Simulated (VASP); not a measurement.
# ZnAg (P4/mmm) in VASP: further runs, part 2 of 2

VASP 6.6.1.

## Step 4: Single point, r2SCAN (strain +0.0100 x Voigt [0, 1, 0, 0, 0, 0])

Input file POSCAR:

```
ZnAg
1.0
    3.1560000000      0.0000000000      0.0000000000
    0.0000000000      3.1875600000      0.0000000000
    0.0000000000      0.0000000000      3.1560000000
Zn Ag
1 1
Direct
    0.5000000000      0.5000000000      0.5000000000
    0.0000000000      0.0000000000      0.0000000000
```

Input file INCAR.step1:

```
SYSTEM = ZnAg
PREC     = Accurate       ! precision mode
ENCUT    = 520            ! plane-wave cutoff, eV
ISMEAR   = 0              ! smearing method
SIGMA    = 0.15           ! smearing width, eV
LREAL    = .False.        ! projectors in reciprocal space
LASPH    = .True.         ! aspherical terms in the spheres
NELM     = 60             ! most SCF steps
NBANDS   = 18             ! bands
GGA      = PE             ! functional
ALGO     = Normal         ! electronic algorithm
EDIFF    = 1E-4           ! SCF threshold, eV
LWAVE    = .True.         ! write WAVECAR
LCHARG   = .False.        ! write CHGCAR
```

Input file INCAR.step2:

```
SYSTEM = ZnAg
PREC     = Accurate       ! precision mode
ENCUT    = 520            ! plane-wave cutoff, eV
EDIFF    = 1E-7           ! SCF threshold, eV
ISMEAR   = 0              ! smearing method
SIGMA    = 0.15           ! smearing width, eV
LREAL    = .False.        ! projectors in reciprocal space
LASPH    = .True.         ! aspherical terms in the spheres
NELM     = 60             ! most SCF steps
ALGO     = Normal         ! electronic algorithm
ISIF     = 2              ! what is computed and relaxed
LWAVE    = .False.        ! write WAVECAR
LCHARG   = .False.        ! write CHGCAR
METAGGA  = R2SCAN         ! meta-GGA
LMIXTAU  = .True.       
NBANDS   = 18             ! bands
ISTART   = 1
```

Input file KPOINTS:

```
Automatic mesh
0
Gamma
  16 16 16
  0 0 0
```

Potentials or basis: VASP PAW PBE potentials, release 64 (Zn, Ag).

Command:

```
$ cat potpaw_PBE.64/Zn/POTCAR potpaw_PBE.64/Ag/POTCAR > POTCAR
$ cp INCAR.step1 INCAR
$ mpirun -np 1 vasp_std > vasp.out
$ cp INCAR.step2 INCAR
$ mpirun -np 1 vasp_std > vasp.out
```

OUTCAR:

```text
SYSTEM = ZnAg
   PREC = Accurate
   ENCUT = 520
   EDIFF = 1E-7
   ISMEAR = 0
   LREAL = .False.
   LASPH = .True.
   NELM = 60
   ISIF = 2
   METAGGA = R2SCAN
   ISTART = 1

 ion  position               nearest neighbor table
   1  0.500  0.500  0.500-   2 2.74   2 2.74   2 2.74   2 2.74   2 2.74   2 2.74   2 2.74   2 2.74

   2  0.000  0.000  0.000-   1 2.74   1 2.74   1 2.74   1 2.74   1 2.74   1 2.74   1 2.74   1 2.74

  LATTYP: Found a simple tetragonal cell.
 ALAT       =     3.1560000000
 C/A-ratio  =     1.0100000000

  Lattice vectors:

 A1 = (  -3.1560000000,   0.0000000000,   0.0000000000)
 A2 = (   0.0000000000,   0.0000000000,   3.1560000000)
 A3 = (   0.0000000000,   3.1875600000,   0.0000000000)

Analysis of symmetry for initial positions (statically):
=====================================================================
 Subroutine PRICEL returns:
 Original cell was already a primitive cell.

 Routine SETGRP: Setting up the symmetry group for a
 simple tetragonal supercell.

 Subroutine GETGRP returns: Found 16 space group operations
 (whereof 16 operations were pure point group operations)
 out of a pool of 16 trial point group operations.

The static configuration has the point symmetry D_4h.

Analysis of symmetry for dynamics (positions and initial velocities):
=====================================================================
 Subroutine PRICEL returns:
 Original cell was already a primitive cell.

 Routine SETGRP: Setting up the symmetry group for a
 simple tetragonal supercell.

 Subroutine GETGRP returns: Found 16 space group operations
 (whereof 16 operations were pure point group operations)
 out of a pool of 16 trial point group operations.

The dynamic configuration has the point symmetry D_4h.

 Subroutine INISYM returns: Found 16 space group operations
 (whereof 16 operations are pure point group operations),
[... 106 lines left out ...]
   PSTRESS=    0.0 pullay stress
   NELECT =      23.0000    total number of electrons
   NUPDOWN=      -1.0000    fix difference up-down
   EMIN   =  10.00;   EMAX   =-10.00  energy-range for DOS
   EFERMI =   0.00;   METHOD = LEGACY
   ISMEAR =     0;   SIGMA  =   0.15  broadening in eV -4-tet -1-fermi 0-gaus
   EFERMI_NEDOS =   21; number of points for ismear=-14 and -15
   IALGO  =     38    algorithm
   IMIX   =      4    mixing-type and parameters
     AMIX     =   0.40;   BMIX     =  1.00
     AMIX_MAG =   1.60;   BMIX_MAG =  1.00
  volume/ion in A,a.u.               =      15.87       107.13
  Fermi-wavevector in a.u.,A,eV,Ry     =   1.470302  2.778469 29.412926  2.161789
  Thomas-Fermi vector in A             =   2.585575
   LORBIT       =      0    0 simple, 1 ext, 2 COOP (PROOUT), +10 PAW based schemes
   METAGGA = R2SCAN    functional components
   LHFCALC =     F    Hartree Fock is set to
   AEXX    =    0.0000 exact exchange contribution
   IVDW    =     0    specifies the selected vdW correction
   LEPSILON=     F    determine dielectric tensor
   LRPA    =     F    only Hartree local field effects (RPA)
 non-spin polarized calculation
 Gauss-broadening in eV      SIGMA  =   0.15
  energy-cutoff  :      520.00
  volume of cell :       31.75
 maximum number of plane-waves:       884
 NGX is ok and might be reduce to    24
   NGX = 11   NGY = 11   NGZ = 11

 number of electron      23.0000025 magnetization

 Free energy of the ion-electron system (eV)
  ---------------------------------------------------
  ext. energy  EPLUGINS =         0.00000000
  ---------------------------------------------------
  free energy    TOTEN  =       -30.31720069 eV

  energy without entropy =      -30.31048018  energy(sigma->0) =      -30.31384043

 E-fermi :   6.1507     XC(G=0): -13.0050

 val. band max:        6.1479818458   @ k =   0.3750   0.3125   0.1250
 cond. band min:       6.1637245709   @ k =   0.4375   0.5000   0.2500
 fundamental gap:      0.0157427252
 Fermi energy:         6.1506835452

 k-point     1 :       0.0000    0.0000    0.0000
  band No.  band energies     occupation
      1      -3.5748      2.00000
      2      -2.0968      2.00000
      3      -2.0968      2.00000
      4      -1.5053      2.00000
      5      -1.5053      2.00000
      6      -1.4904      2.00000
[... 481 lines left out ...]
      5      -1.4250      2.00000
      6      -1.3289      2.00000
[... 10 lines left out ...]
     17      20.1325      0.00000
     18      21.8867      0.00000

 [... further k-points ...]
[... 5 lines left out ...]
  --------------------------------------------------------------------------------------
  -------------------------------------------------------------------------------------
  Total       -0.4558873     -0.4392063     -0.4558873      0.0000000     -0.0000000      0.0000000
  in kB      -23.0057145    -22.1639316    -23.0057145      0.0000000     -0.0000000      0.0000000
  external PRESSURE =     -22.7251202 kB  Pullay stress =       0.0000000 kB

 VOLUME and BASIS-vectors are now :
 -----------------------------------------------------------------------------
  energy-cutoff  :      520.00
  volume of cell :       31.75
      direct lattice vectors                 reciprocal lattice vectors
     3.156000000  0.000000000  0.000000000     0.316856781  0.000000000  0.000000000
     0.000000000  3.187560000  0.000000000     0.000000000  0.313719585  0.000000000
     0.000000000  0.000000000  3.156000000     0.000000000  0.000000000  0.316856781

 POSITION                                       TOTAL-FORCE (eV/Angst)
 -----------------------------------------------------------------------------------
      1.57800      1.59378      1.57800         0.000000      0.000000      0.000000
      0.00000      0.00000      0.00000         0.000000      0.000000      0.000000
 -----------------------------------------------------------------------------------
    total drift:                                0.000000      0.000000     -0.000000

  FREE ENERGIE OF THE ION-ELECTRON SYSTEM (eV)
  ---------------------------------------------------
  free  energy   TOTEN  =       -30.3172006873 eV

  energy  without entropy=      -30.3104801773  energy(sigma->0) =      -30.31384043
```

OUTCAR.step1:

```text
SYSTEM = ZnAg
   PREC = Accurate
   ENCUT = 520
   ISMEAR = 0
   LREAL = .False.
   LASPH = .True.
[... 728 lines left out ...]
      1.57800      1.59378      1.57800         0.000000      0.000000      0.000000
      0.00000      0.00000      0.00000         0.000000      0.000000      0.000000
 -----------------------------------------------------------------------------------
    total drift:                                0.000000      0.000000     -0.000000

  FREE ENERGIE OF THE ION-ELECTRON SYSTEM (eV)
  ---------------------------------------------------
  free  energy   TOTEN  =        -3.9162968241 eV

  energy  without entropy=       -3.9093703368  energy(sigma->0) =       -3.91283358
```

OSZICAR.step1:

```text
N       E                     dE             d eps       ncg     rms          rms(c)
DAV:   1     0.127522942749E+03    0.12752E+03   -0.11461E+04 14908   0.164E+03
DAV:   2     0.311898723417E+00   -0.12721E+03   -0.12158E+03 14686   0.308E+02
DAV:   3    -0.432044403638E+01   -0.46323E+01   -0.46050E+01 16178   0.661E+01
DAV:   4    -0.435654707528E+01   -0.36103E-01   -0.36092E-01 15894   0.520E+00
DAV:   5    -0.435692592991E+01   -0.37885E-03   -0.37885E-03 15458   0.555E-01    0.622E+00
DAV:   6    -0.393965625325E+01    0.41727E+00   -0.15029E+00 15378   0.152E+01    0.419E+00
DAV:   7    -0.392412531484E+01    0.15531E-01   -0.23674E-02 18030   0.340E+00    0.236E+00
DAV:   8    -0.391629338669E+01    0.78319E-02   -0.66958E-03 15128   0.866E-01    0.124E-01
DAV:   9    -0.391629682413E+01   -0.34374E-05   -0.12163E-04  9922   0.219E-01
   1 F= -.39162968E+01 E0= -.39128336E+01  d E =-.692649E-02
```

Run time: 3 min. Hardware: 1 thread of Intel Xeon 6975P-C (Granite Rapids), shared host; peak memory 0.34 GiB.

Results:

```
Free energy            : -30.3172 eV
Pressure               : -2.3 GPa
Band gap on the k mesh : zero (an odd number of electrons rules out a gap without spin polarisation)
```

Stress tensor (GPa, compression positive):
```
-2.30  0.00  0.00
 0.00 -2.22  0.00
 0.00  0.00 -2.30
```

Caveat: the cell differs from its parent crystal (strain +0.0100 x Voigt [0, 1, 0, 0, 0, 0]); the PAW data sets were made with another functional, which shifts forces and pressure a little.

## Step 5: Single point, r2SCAN (strain +0.0200 x Voigt [0, 1, 0, 0, 0, 0])

Changes to POSCAR since step 4:

```diff
@@ -3,3 +3,3 @@
     3.1560000000      0.0000000000      0.0000000000
-    0.0000000000      3.1875600000      0.0000000000
+    0.0000000000      3.2191200000      0.0000000000
     0.0000000000      0.0000000000      3.1560000000
```

Input file INCAR.step1:

```
SYSTEM = ZnAg
ALGO = Normal
EDIFF = 1E-4
ENCUT = 520
GGA = PE
ISMEAR = 0
LASPH = .TRUE.
LCHARG = .FALSE.
LREAL = .FALSE.
LWAVE = .TRUE.
NBANDS = 18
NELM = 80
PREC = Accurate
SIGMA = 0.15
```

Input file INCAR.step2:

```
SYSTEM = ZnAg
ALGO = Normal
EDIFF = 1E-6
ENCUT = 520
ISIF = 2
ISMEAR = 0
ISTART = 1
LASPH = .TRUE.
LCHARG = .TRUE.
LELF = .TRUE.
LMIXTAU = .TRUE.
LREAL = .FALSE.
LVHAR = .TRUE.
LWAVE = .FALSE.
METAGGA = R2SCAN
NBANDS = 18
NELM = 80
PREC = Accurate
SIGMA = 0.15
```

Input file KPOINTS:

```
k-points
0
G
  16 16 16
  0 0 0
```

Command:

```
$ cat potpaw_PBE.64/Zn/POTCAR potpaw_PBE.64/Ag/POTCAR > POTCAR
$ cp INCAR.step1 INCAR
$ mpirun -np 1 vasp_std > vasp.out
$ cp INCAR.step2 INCAR
$ mpirun -np 1 vasp_std > vasp.out
```

Wall time 3.2 min (1 thread of Intel Xeon 6975P-C (Granite Rapids), shared host); peak memory 0.34 GiB.

The run converged. Its results:

* Free energy: -30.3120 eV
* Pressure: -3.2 GPa
* Band gap on the k mesh: zero (an odd number of electrons rules out a gap without spin polarisation)

Stress tensor (GPa, compression positive):
```
-3.24  0.00  0.00
 0.00 -3.06  0.00
 0.00  0.00 -3.24
```

Levels at points of the mesh, in eV from the Fermi level:
```
           k point  band 8  band 9  band 10  band 11  band 12  band 13  band 14  band 15  band 16  band 17
(0.00, 0.00, 0.00)   -5.67   -4.56    -4.56    -4.53     5.23     5.84     5.84    10.53    11.26    11.35
(0.50, 0.00, 0.00)   -5.39   -5.31    -5.24    -4.68    -2.68    10.58    11.05    11.10    11.45    12.07
(0.00, 0.50, 0.00)   -5.42   -5.30    -5.30    -4.65    -2.89    10.93    10.93    11.22    11.91    11.91
(0.50, 0.50, 0.00)   -4.76   -4.73    -4.22    -1.68    -1.63     1.38     2.24    11.46    13.96    13.96
(0.50, 0.00, 0.50)   -4.78   -4.78    -4.16    -1.54    -1.54     1.56     2.46    11.02    13.54    13.54
(0.50, 0.50, 0.50)   -6.41   -4.20    -4.14     1.96     4.25     4.25     4.31     4.71     4.71     4.90
```

Caveat: the cell differs from its parent crystal (strain +0.0200 x Voigt [0, 1, 0, 0, 0, 0]); the cell stands under tension; the PAW data sets were made with another functional, which shifts forces and pressure a little.

## Step 6: The runs side by side

```tsv
cell	gap on the mesh (eV)	pressure (GPa)
a = 3.156, b = 3.093 Å, 2 atoms	none	0.9
a = 3.156, b = 3.124 Å, 2 atoms	none	-0.2
a = 3.156, b = 3.188 Å, 2 atoms	none	-2.3
a = 3.156, b = 3.219 Å, 2 atoms	none	-3.2
```

Alike in all rows: task single point; level r2SCAN; potentials or basis VASP PAW PBE potentials, release 64 (Zn, Ag); no spin polarisation; k mesh 16 × 16 × 16; cutoff (eV) 520; smearing gaussian 0.15 eV.

Caveats: the PAW data sets were made with another functional, which shifts forces and pressure a little; the cell stands under tension (at least some runs).

Total energies depend on the potentials used, so only differences within one code and one set of settings carry meaning.

The gap in the log of VASP goes by the Fermi energy; the results here count the filled bands.